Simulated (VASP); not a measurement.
# AlNi3: magnetic anisotropy

Which way do the moments of AlNi3 point? The start is a computed cell from the Materials Project.

Program: VASP 6.6.1. Level of theory: PBE, DFT+U (Ni d 3 eV), spin-polarised from a ferromagnetic start; plane waves and PAW (Ni, Al), in the first sound run; inputs show where later runs differ. Results are calculated unless marked as measured.

## 1. The structure

The structure is cubic, space group Pm-3m (No. 221). The conventional cell has a = 3.523 Å, b = 3.523 Å, c = 3.523 Å, α = 90.00°, β = 90.00°, γ = 90.00°. Nearest to Ni lie 8 Ni at 2.49 Å and 4 Al at 2.49 Å. Nearest to Al lie 12 Ni at 2.49 Å. Farther neighbours are not listed.

## 2. Collinear ground state

The anisotropy comes from spin-orbit coupling, which is added later on top of this collinear state; its density is saved here.

The input, INCAR:

```
SYSTEM = AlNi3
PREC = Accurate
ENCUT = 350
EDIFF = 1E-07
NELM = 150
ISMEAR = 0
SIGMA = 0.1
LREAL = .FALSE.
ALGO = Normal
GGA = PE
NBANDS = 28
ISPIN = 2
MAGMOM = 1 1 1 0
LDAU = .TRUE.
LDAUTYPE = 2
LDAUL = 2 -1
LDAUU = 3 0
LDAUJ = 0 0
LDAUPRINT = 1
LASPH = .TRUE.
LMAXMIX = 4
LORBIT = 11
LWAVE = .FALSE.
LCHARG = .TRUE.
KPAR = 2
AMIX = 0.2
BMIX = 1E-04
AMIX_MAG = 0.8
BMIX_MAG = 1E-04
```

The input, POSCAR:

```
AlNi3
1.0
    3.5230547267      0.0000000000      0.0000000000
    0.0000000000      3.5230547267      0.0000000000
    0.0000000000      0.0000000000      3.5230547267
Ni Al
3 1
Direct
    0.5000000000      0.5000000000      0.0000000000
    0.5000000000      0.0000000000      0.5000000000
    0.0000000000      0.5000000000      0.5000000000
    0.0000000000      0.0000000000      0.0000000000
```

The input, KPOINTS:

```
Automatic mesh
0
Gamma
6 6 6
0 0 0
```

PAW data sets: Ni and Al (PBE family, release 64).

Started as:

```bash
$ mpirun -np 2 vasp_std
```

The log of the run:

```text
[banner, memory and clock lines left out]
running    2 mpi-ranks, on    1 nodes
 distrk:  each k-point on    1 cores,    2 groups
 distr:  one band on    1 cores,    1 groups

 POSCAR found type information on POSCAR NiAl
 POSCAR found :  2 types and       4 ions
 LDA part: xc-table for (Slater+PW92), standard interpolation
 POSCAR, INCAR and KPOINTS ok, starting setup
 FFT: planning ... GRIDC
 FFT: planning ... GRID_SOFT
 FFT: planning ... GRID
 WAVECAR not read
 entering main loop
       N       E                     dE             d eps       ncg     rms          rms(c)
DAV:   1     0.169005677565E+03    0.16901E+03   -0.11033E+04  2336   0.116E+03
DAV:   2    -0.847868908836E+01   -0.17748E+03   -0.16401E+03  2256   0.248E+02
DAV:   3    -0.184593044945E+02   -0.99806E+01   -0.95508E+01  2532   0.764E+01
DAV:   4    -0.186139193579E+02   -0.15461E+00   -0.15447E+00  2528   0.914E+00
DAV:   5    -0.186190043840E+02   -0.50850E-02   -0.50848E-02  2540   0.151E+00    0.178E+01
DAV:   6    -0.162867103431E+02    0.23323E+01   -0.69781E+00  2648   0.443E+01    0.681E+00
DAV:   7    -0.162888159128E+02   -0.21056E-02   -0.38058E-01  2772   0.818E+00    0.476E+00
DAV:   8    -0.162433114604E+02    0.45504E-01   -0.49056E-02  3152   0.250E+00    0.250E+00
DAV:   9    -0.162428125268E+02    0.49893E-03   -0.17338E-02  3144   0.161E+00    0.842E-01
DAV:  10    -0.162448461602E+02   -0.20336E-02   -0.38861E-03  2824   0.821E-01    0.253E-01
DAV:  11    -0.162453178695E+02   -0.47171E-03   -0.99271E-04  2712   0.357E-01    0.109E-01
DAV:  12    -0.162455360381E+02   -0.21817E-03   -0.23468E-04  2724   0.139E-01    0.571E-02
DAV:  13    -0.162456115285E+02   -0.75490E-04   -0.61996E-05  2788   0.121E-01    0.425E-02
DAV:  14    -0.162456466891E+02   -0.35161E-04   -0.20402E-05  2720   0.621E-02    0.114E-02
DAV:  15    -0.162456477393E+02   -0.10502E-05   -0.34147E-06  2640   0.178E-02    0.793E-03
DAV:  16    -0.162456479528E+02   -0.21350E-06   -0.70332E-07  2908   0.130E-02    0.279E-03
DAV:  17    -0.162456479674E+02   -0.14525E-07   -0.32346E-07  2024   0.764E-03
   1 F= -.16245648E+02 E0= -.16240688E+02  d E =-.992006E-02  mag=     0.8452
```

Run time: 22 s. Hardware: 2 MPI ranks of Intel Xeon Platinum 8259CL at 2.50GHz (Skylake/Cascade Lake), shared host; peak memory 0.28 GiB.

Lines that name or quote the potential files are left out of all logs, and their timing lines are given in words.

Parts of OUTCAR (step 2):

```text
ion  position               nearest neighbor table
   1  0.500  0.500  0.000-   2 2.49   3 2.49   4 2.49   2 2.49   3 2.49   2 2.49   4 2.49   2 2.49
                             3 2.49   4 2.49   3 2.49   4 2.49
   2  0.500  0.000  0.500-   1 2.49   3 2.49   4 2.49   1 2.49   4 2.49   1 2.49   3 2.49   1 2.49
                             3 2.49   4 2.49   4 2.49   3 2.49
   3  0.000  0.500  0.500-   1 2.49   2 2.49   4 2.49   1 2.49   4 2.49   2 2.49   4 2.49   4 2.49
                             1 2.49   2 2.49   1 2.49   2 2.49
   4  0.000  0.000  0.000-   1 2.49   2 2.49   3 2.49   2 2.49   3 2.49   1 2.49   3 2.49   3 2.49
                             1 2.49   2 2.49   2 2.49   1 2.49

  LATTYP: Found a simple cubic cell.
 ALAT       =     3.5230547267

 Subroutine GETGRP returns: Found 48 space group operations
 (whereof 48 operations were pure point group operations)

The static configuration has the point symmetry O_h .

 Found     20 irreducible k-points:

   k-points           NKPTS =     20   k-points in BZ     NKDIM =     20   number of bands    NBANDS=     28

   dimension x,y,z NGX =    24 NGY =   24 NGZ =   24
   dimension x,y,z NGXF=    48 NGYF=   48 NGZF=   48

   ENCUT  =  350.0 eV  25.72 Ry    5.07 a.u.   5.37  5.37  5.37*2*pi/ulx,y,z

   NELECT =      33.0000    total number of electrons

 k-points in reciprocal lattice and weights: Automatic mesh
   0.00000000  0.00000000  0.00000000       0.005
   0.16666667  0.00000000  0.00000000       0.028
   0.33333333  0.00000000  0.00000000       0.028
   0.50000000  0.00000000  0.00000000       0.014
   0.16666667  0.16666667  0.00000000       0.056
   0.33333333  0.16666667  0.00000000       0.111
   0.50000000  0.16666667  0.00000000       0.056
   0.33333333  0.33333333  0.00000000       0.056
   0.50000000  0.33333333  0.00000000       0.056
[...]
0.50000000  0.50000000  0.33333333       0.028
   0.50000000  0.50000000  0.50000000       0.005

atom =   1  type =  1  l = 2

 onsite density matrix

spin component  1

  0.8912  0.0000  0.0000 -0.0000 -0.0000
  0.0000  0.8800  0.0000  0.0000  0.0000
  0.0000  0.0000  0.9161  0.0000 -0.0000
 -0.0000  0.0000  0.0000  0.8800 -0.0000
 -0.0000  0.0000 -0.0000 -0.0000  0.8820

spin component  2

  0.8906  0.0000 -0.0000  0.0000 -0.0000
  0.0000  0.7182  0.0000 -0.0000 -0.0000
 -0.0000  0.0000  0.9173  0.0000  0.0000
  0.0000 -0.0000  0.0000  0.7182  0.0000
 -0.0000 -0.0000  0.0000  0.0000  0.8473

 occupancies and eigenvectors

  o =  0.7182  v =  0.0000  0.0000  0.0000  0.0000  0.0000  0.0000  0.9997 -0.0000 -0.0255 -0.0000      0.0000  0.0000  0.0000  0.0000  0.0000  0.0000  0.0000  0.0000  0.0000  0.0000
  o =  0.7182  v =  0.0000  0.0000  0.0000  0.0000  0.0000  0.0000 -0.0255  0.0000 -0.9997 -0.0000      0.0000  0.0000  0.0000  0.0000  0.0000  0.0000  0.0000  0.0000  0.0000  0.0000
  o =  0.8473  v =  0.0000  0.0000  0.0000  0.0000  0.0000  0.0000  0.0000 -0.0000 -0.0000  1.0000      0.0000  0.0000  0.0000  0.0000  0.0000  0.0000  0.0000  0.0000  0.0000  0.0000
  o =  0.8800  v =  0.0000  0.9996  0.0000 -0.0272  0.0000  0.0000  0.0000  0.0000  0.0000  0.0000      0.0000  0.0000  0.0000  0.0000  0.0000  0.0000  0.0000  0.0000  0.0000  0.0000
  o =  0.8800  v =  0.0000  0.0272 -0.0000  0.9996  0.0000  0.0000  0.0000  0.0000  0.0000  0.0000      0.0000  0.0000  0.0000  0.0000  0.0000  0.0000  0.0000  0.0000  0.0000  0.0000
  o =  0.8820  v =  0.0000 -0.0000  0.0000 -0.0000  1.0000  0.0000  0.0000  0.0000  0.0000  0.0000      0.0000  0.0000  0.0000  0.0000  0.0000  0.0000  0.0000  0.0000  0.0000  0.0000
  o =  0.8906  v =  0.0000  0.0000  0.0000  0.0000  0.0000  1.0000  0.0000  0.0000  0.0000  0.0000      0.0000  0.0000  0.0000  0.0000  0.0000  0.0000  0.0000  0.0000  0.0000  0.0000
  o =  0.8912  v =  1.0000  0.0000  0.0000  0.0000  0.0000  0.0000  0.0000  0.0000  0.0000  0.0000      0.0000  0.0000  0.0000  0.0000  0.0000  0.0000  0.0000  0.0000  0.0000  0.0000
  o =  0.9161  v =  0.0000 -0.0000  1.0000  0.0000 -0.0000  0.0000  0.0000  0.0000  0.0000  0.0000      0.0000  0.0000  0.0000  0.0000  0.0000  0.0000  0.0000  0.0000  0.0000  0.0000
  o =  0.9173  v =  0.0000  0.0000  0.0000  0.0000  0.0000  0.0000 -0.0000 -1.0000 -0.0000 -0.0000      0.0000  0.0000  0.0000  0.0000  0.0000  0.0000  0.0000  0.0000  0.0000  0.0000

atom =   2  type =  1  l = 2

 onsite density matrix

spin component  1

  0.8800 -0.0000 -0.0000 -0.0000 -0.0000
 -0.0000  0.8800  0.0000 -0.0000  0.0000
 -0.0000  0.0000  0.8905 -0.0000  0.0148
 -0.0000 -0.0000 -0.0000  0.8912 -0.0000
 -0.0000  0.0000  0.0148 -0.0000  0.9075

spin component  2

  0.7182  0.0000  0.0000 -0.0000  0.0000
  0.0000  0.7182 -0.0000 -0.0000 -0.0000
  0.0000 -0.0000  0.8648 -0.0000  0.0303
 -0.0000 -0.0000 -0.0000  0.8906 -0.0000
  0.0000 -0.0000  0.0303 -0.0000  0.8998

 occupancies and eigenvectors

  o =  0.7182  v =  0.0000  0.0000  0.0000  0.0000  0.0000  1.0000  0.0000  0.0000  0.0000  0.0000      0.0000  0.0000  0.0000  0.0000  0.0000  0.0000  0.0000  0.0000  0.0000  0.0000
  o =  0.7182  v =  0.0000  0.0000  0.0000  0.0000  0.0000  0.0000 -1.0000 -0.0000  0.0000  0.0000      0.0000  0.0000  0.0000  0.0000  0.0000  0.0000  0.0000  0.0000  0.0000  0.0000
  o =  0.8473  v =  0.0000  0.0000  0.0000  0.0000  0.0000  0.0000  0.0000 -0.8660 -0.0000  0.5000      0.0000  0.0000  0.0000  0.0000  0.0000  0.0000  0.0000  0.0000  0.0000  0.0000
  o =  0.8800  v =  0.0000  1.0000 -0.0000  0.0000  0.0000  0.0000  0.0000  0.0000  0.0000  0.0000      0.0000  0.0000  0.0000  0.0000  0.0000  0.0000  0.0000  0.0000  0.0000  0.0000
  o =  0.8800  v =  1.0000  0.0000  0.0000  0.0000  0.0000  0.0000  0.0000  0.0000  0.0000  0.0000      0.0000  0.0000  0.0000  0.0000  0.0000  0.0000  0.0000  0.0000  0.0000  0.0000
  o =  0.8820  v =  0.0000 -0.0000 -0.8660  0.0000  0.5000  0.0000  0.0000  0.0000  0.0000  0.0000      0.0000  0.0000  0.0000  0.0000  0.0000  0.0000  0.0000  0.0000  0.0000  0.0000
  o =  0.8906  v =  0.0000  0.0000  0.0000  0.0000  0.0000  0.0000 -0.0000  0.0000 -1.0000  0.0000      0.0000  0.0000  0.0000  0.0000  0.0000  0.0000  0.0000  0.0000  0.0000  0.0000
  o =  0.8912  v =  0.0000  0.0000 -0.0000 -1.0000  0.0000  0.0000  0.0000  0.0000  0.0000  0.0000      0.0000  0.0000  0.0000  0.0000  0.0000  0.0000  0.0000  0.0000  0.0000  0.0000
  o =  0.9161  v =  0.0000  0.0000  0.5000  0.0000  0.8660  0.0000  0.0000  0.0000  0.0000  0.0000      0.0000  0.0000  0.0000  0.0000  0.0000  0.0000  0.0000  0.0000  0.0000  0.0000
  o =  0.9173  v =  0.0000  0.0000  0.0000  0.0000  0.0000  0.0000 -0.0000 -0.5000 -0.0000 -0.8660      0.0000  0.0000  0.0000  0.0000  0.0000  0.0000  0.0000  0.0000  0.0000  0.0000

atom =   3  type =  1  l = 2

 onsite density matrix

spin component  1

  0.8800  0.0000  0.0000 -0.0000 -0.0000
  0.0000  0.8912 -0.0000  0.0000  0.0000
  0.0000 -0.0000  0.8905 -0.0000 -0.0148
 -0.0000  0.0000 -0.0000  0.8800  0.0000
 -0.0000  0.0000 -0.0148  0.0000  0.9075

spin component  2

  0.7182  0.0000 -0.0000  0.0000  0.0000
  0.0000  0.8906 -0.0000  0.0000  0.0000
 -0.0000 -0.0000  0.8648  0.0000 -0.0303
  0.0000  0.0000  0.0000  0.7182 -0.0000
  0.0000  0.0000 -0.0303 -0.0000  0.8998

 occupancies and eigenvectors

  o =  0.7182  v =  0.0000  0.0000  0.0000  0.0000  0.0000  1.0000  0.0000  0.0000  0.0000  0.0000      0.0000  0.0000  0.0000  0.0000  0.0000  0.0000  0.0000  0.0000  0.0000  0.0000
  o =  0.7182  v =  0.0000  0.0000  0.0000  0.0000  0.0000  0.0000  0.0000 -0.0000  1.0000 -0.0000      0.0000  0.0000  0.0000  0.0000  0.0000  0.0000  0.0000  0.0000  0.0000  0.0000
  o =  0.8473  v =  0.0000  0.0000  0.0000  0.0000  0.0000  0.0000 -0.0000  0.8660  0.0000  0.5000      0.0000  0.0000  0.0000  0.0000  0.0000  0.0000  0.0000  0.0000  0.0000  0.0000
  o =  0.8800  v =  0.0000  0.0000 -0.0000 -1.0000 -0.0000  0.0000  0.0000  0.0000  0.0000  0.0000      0.0000  0.0000  0.0000  0.0000  0.0000  0.0000  0.0000  0.0000  0.0000  0.0000
  o =  0.8800  v =  1.0000  0.0000  0.0000  0.0000  0.0000  0.0000  0.0000  0.0000  0.0000  0.0000      0.0000  0.0000  0.0000  0.0000  0.0000  0.0000  0.0000  0.0000  0.0000  0.0000
  o =  0.8820  v =  0.0000 -0.0000 -0.8660  0.0000 -0.5000  0.0000  0.0000  0.0000  0.0000  0.0000      0.0000  0.0000  0.0000  0.0000  0.0000  0.0000  0.0000  0.0000  0.0000  0.0000
  o =  0.8906  v =  0.0000  0.0000  0.0000  0.0000  0.0000  0.0000 -1.0000  0.0000  0.0000 -0.0000      0.0000  0.0000  0.0000  0.0000  0.0000  0.0000  0.0000  0.0000  0.0000  0.0000
  o =  0.8912  v =  0.0000 -1.0000 -0.0000 -0.0000  0.0000  0.0000  0.0000  0.0000  0.0000  0.0000      0.0000  0.0000  0.0000  0.0000  0.0000  0.0000  0.0000  0.0000  0.0000  0.0000
  o =  0.9161  v =  0.0000 -0.0000  0.5000 -0.0000 -0.8660  0.0000  0.0000  0.0000  0.0000  0.0000      0.0000  0.0000  0.0000  0.0000  0.0000  0.0000  0.0000  0.0000  0.0000  0.0000
  o =  0.9173  v =  0.0000  0.0000  0.0000  0.0000  0.0000  0.0000  0.0000  0.5000  0.0000 -0.8660      0.0000  0.0000  0.0000  0.0000  0.0000  0.0000  0.0000  0.0000  0.0000  0.0000

 average (electrostatic) potential at core
       1 -80.7787       2 -80.7787       3 -80.7787       4 -69.9784

 E-fermi :   9.6371

 spin component 1
 k-point     1 :       0.0000    0.0000    0.0000
  band No.  band energies     occupation
    ...
     12       8.5290      1.00000
     13       8.9696      1.00000
     14       9.0667      1.00000
     15       9.0667      1.00000
     16       9.0668      1.00000
     17      10.8252      0.00000
     18      10.8252      0.00000
     19      10.8252      0.00000
     20      16.3465      0.00000
     21      16.3465      0.00000
    ...

 k-point     2 :       0.1667    0.0000    0.0000
  band No.  band energies     occupation
    ...
     13       8.6121      1.00000
     14       8.6122      1.00000
     15       8.8456      1.00000
     16       9.0668      1.00000
     17       9.5428      0.90876
     18      11.6677      0.00000
     19      11.6677      0.00000
     20      16.3234      0.00000
     21      16.8753      0.00000
     22      18.5975      0.00000
    ...

 k-point     3 :       0.3333    0.0000    0.0000
  band No.  band energies     occupation
    ...
     13       8.0981      1.00000
     14       8.2702      1.00000
     15       8.4058      1.00000
     16       8.6238      1.00000
     17       9.0674      1.00000
     18      13.3388      0.00000
     19      13.3388      0.00000
     20      16.2659      0.00000
     21      17.3171      0.00000
     22      17.8710      0.00000
    ...

 k-point     4 :       0.5000    0.0000    0.0000
  band No.  band energies     occupation
    ...
     13       7.9134      1.00000
     14       7.9494      1.00000
     15       8.1427      1.00000
     16       8.6050      1.00000
     17       9.0677      1.00000
     18      15.3055      0.00000
     19      15.3055      0.00000
     20      15.5530      0.00000
     21      15.5530      0.00000
     22      16.2297      0.00000
    ...

 k-point     5 :       0.1667    0.1667    0.0000
  band No.  band energies     occupation
    ...
     12       8.3208      1.00000
     13       8.4238      1.00000
     14       8.4520      1.00000
     15       8.7464      1.00000
     16       8.9166      1.00000
     17      10.0484      0.00000
     18      10.5953      0.00000
     19      12.3172      0.00000
     20      16.5118      0.00000
     21      18.2961      0.00000
    ...

 k-point     6 :       0.3333    0.1667    0.0000
  band No.  band energies     occupation
    ...
     13       8.0608      1.00000
     14       8.3357      1.00000
     15       8.5072      1.00000
     16       8.8460      1.00000
     17       8.8512      1.00000
     18      11.6752      0.00000
     19      13.8177      0.00000
     20      15.2412      0.00000
     21      17.2117      0.00000
     22      18.2206      0.00000
    ...

  Total        0.2197378      0.2197378      0.2197378     -0.0000000     -0.0000000     -0.0000000
  in kB        8.0511374      8.0511374      8.0511374     -0.0000000     -0.0000000     -0.0000000
  external PRESSURE =       8.0511374 kB  Pullay stress =       0.0000000 kB

  energy-cutoff  :      350.00
  volume of cell :       43.73
      direct lattice vectors                 reciprocal lattice vectors
     3.523054727  0.000000000  0.000000000     0.283844583  0.000000000  0.000000000
     0.000000000  3.523054727  0.000000000     0.000000000  0.283844583  0.000000000
     0.000000000  0.000000000  3.523054727     0.000000000  0.000000000  0.283844583

 POSITION                                       TOTAL-FORCE (eV/Angst)
 -----------------------------------------------------------------------------------
      1.76153      1.76153      0.00000         0.000000      0.000000      0.000000
      1.76153      0.00000      1.76153         0.000000      0.000000      0.000000
      0.00000      1.76153      1.76153         0.000000      0.000000      0.000000
      0.00000      0.00000      0.00000         0.000000      0.000000      0.000000
 -----------------------------------------------------------------------------------
    total drift:                                0.000000     -0.000000     -0.000000

  FREE ENERGIE OF THE ION-ELECTRON SYSTEM (eV)
  ---------------------------------------------------
  free  energy   TOTEN  =       -16.2456479674 eV

  energy  without entropy=      -16.2357279090  energy(sigma->0) =      -16.24068794

 total charge
# of ion       s       p       d       tot
------------------------------------------
    1        0.495   0.515   8.511   9.521
    2        0.495   0.515   8.511   9.521
    3        0.495   0.515   8.511   9.521
    4        0.417   0.390   0.000   0.807
--------------------------------------------------
tot          1.902   1.934  25.532  29.368

 magnetization (x)
# of ion       s       p       d       tot
------------------------------------------
    1       -0.009  -0.027   0.358   0.322
    2       -0.009  -0.027   0.358   0.322
    3       -0.009  -0.027   0.358   0.322
    4       -0.003  -0.015   0.000  -0.019
--------------------------------------------------
tot         -0.031  -0.097   1.075   0.948

[... 6 further parts left out ...]
```

The magnetic state follows from one typed start and may not be the lowest. The k-mesh is coarse for a metal. A U on the itinerant d states of such a compound is hard to justify; it moves the bands at the Fermi level.

Numbers from this step:

```
electronic cycles                                 : 17
electrons                                         : 33
free energy (TOTEN)                               : -16.25 eV
energy at zero smearing                           : -16.24 eV
Fermi energy                                      : 9.637 eV
moment of the cell, from the last line of the log : 0.8452 μB
metallic                                          : yes
```

Spin moment in the PAW sphere by atom:

| atom | spin moment in the PAW sphere (μB) |
| --- | --- |
| Ni1 | 0.322 |
| Ni2 | 0.322 |
| Ni3 | 0.322 |
| Al4 | -0.019 |

Spin density in the ac plane at fractional y = 0.000, with atoms of Ni and Al within 0.2 Å of it.

Values in e/Å³, 14 rows by 14 columns, each cell a mean:
```
 0.00  0.00  0.00  0.00 -0.01 -0.01  0.00  0.00  0.00 -0.01 -0.01  0.00  0.00  0.00
 0.00  0.00 -0.01 -0.01 -0.01 -0.01 -0.01  0.00 -0.01 -0.01 -0.01 -0.01  0.00  0.00
 0.00  0.00 -0.01 -0.01 -0.01 -0.01  0.00  0.00  0.00 -0.01 -0.01 -0.01 -0.01  0.00
 0.00 -0.01 -0.01 -0.01 -0.01 -0.01  0.00  0.01  0.00 -0.01 -0.01 -0.01 -0.01 -0.01
 0.00 -0.01 -0.01 -0.01 -0.01  0.01  0.08  0.14  0.06  0.00 -0.01 -0.01 -0.01 -0.01
 0.00  0.00 -0.01  0.00  0.01  0.09  0.30  0.43  0.26  0.06  0.00  0.00 -0.01  0.00
 0.00  0.00  0.00  0.00  0.02  0.18  0.50  0.66  0.43  0.14  0.01  0.00  0.00  0.00
 0.00  0.00 -0.01  0.00  0.01  0.11  0.36  0.50  0.30  0.08  0.00  0.00 -0.01  0.00
 0.00 -0.01 -0.01 -0.01 -0.01  0.02  0.11  0.18  0.09  0.01 -0.01 -0.01 -0.01 -0.01
 0.00 -0.01 -0.01 -0.01 -0.01 -0.01  0.01  0.02  0.01 -0.01 -0.01 -0.01 -0.01 -0.01
 0.00 -0.01 -0.01 -0.01 -0.01 -0.01  0.00  0.00  0.00 -0.01 -0.01 -0.01 -0.01  0.00
 0.00  0.00 -0.01 -0.01 -0.01 -0.01 -0.01  0.00 -0.01 -0.01 -0.01 -0.01 -0.01  0.00
 0.00  0.00  0.00 -0.01 -0.01 -0.01  0.00  0.00  0.00 -0.01 -0.01  0.00  0.00  0.00
 0.00  0.00  0.00  0.00  0.00  0.00  0.00  0.00  0.00  0.00  0.00  0.00  0.00  0.00
```
Columns run along a (3.5 Å), rows up along c (3.5 Å). Atoms in or near the plane, at fractional coordinates: Ni at (0.50, 0.50), Al at (0.00, 0.00).

Valence density in the ac plane at fractional y = 0.000, with atoms of Ni and Al within 0.2 Å of it. It is the smooth field of the valence electrons, not physical close to the nuclei.

Ten steps, logarithmic in the rise over the least value, from '_' (0 e/Å³) to '@' (13 e/Å³), each cell a mean:
```
____..::::::......::::....__
......::::::::::::::::::....
....::::::::::::::::::::::..
::::::::::--======--::::::::
::::::::--++####**++--::::::
..::::::==##%%@@%%**==::::..
....::--++%%@@@@@@##==::::..
..::::--++##@@@@%%##==::::..
::::::::==**##%%##++--::::::
::::::::--==++++==--::::::::
..::::::::::----::::::::::::
......::::::::::::::::::....
__....::::::::..::::::....__
____....::::......::::....__
```
Columns run along a (3.5 Å), rows up along c (3.5 Å). Atoms in or near the plane, at fractional coordinates: Ni at (0.50, 0.50), Al at (0.00, 0.00).

(Continued in part 2 of 3.)

[Lines on the potential files, build, host, timing and source positions are cut from VASP's logs without a mark.]

[Logs are printed without paths, hosts, clocks, repeated set-up lines and the standing remarks that a program may print on its own settings, such as how far it seeks lower states.]

[Hosts, paths, dates, database ids (printed as entryN), source tags and the programs' standing remarks are cut or masked in the printed files.]

[Runs that stopped without an error message from VASP are left out.]

[In band tables of VASP the shares of atoms and orbitals are scaled to a sum of 1 inside the atoms' spheres.]
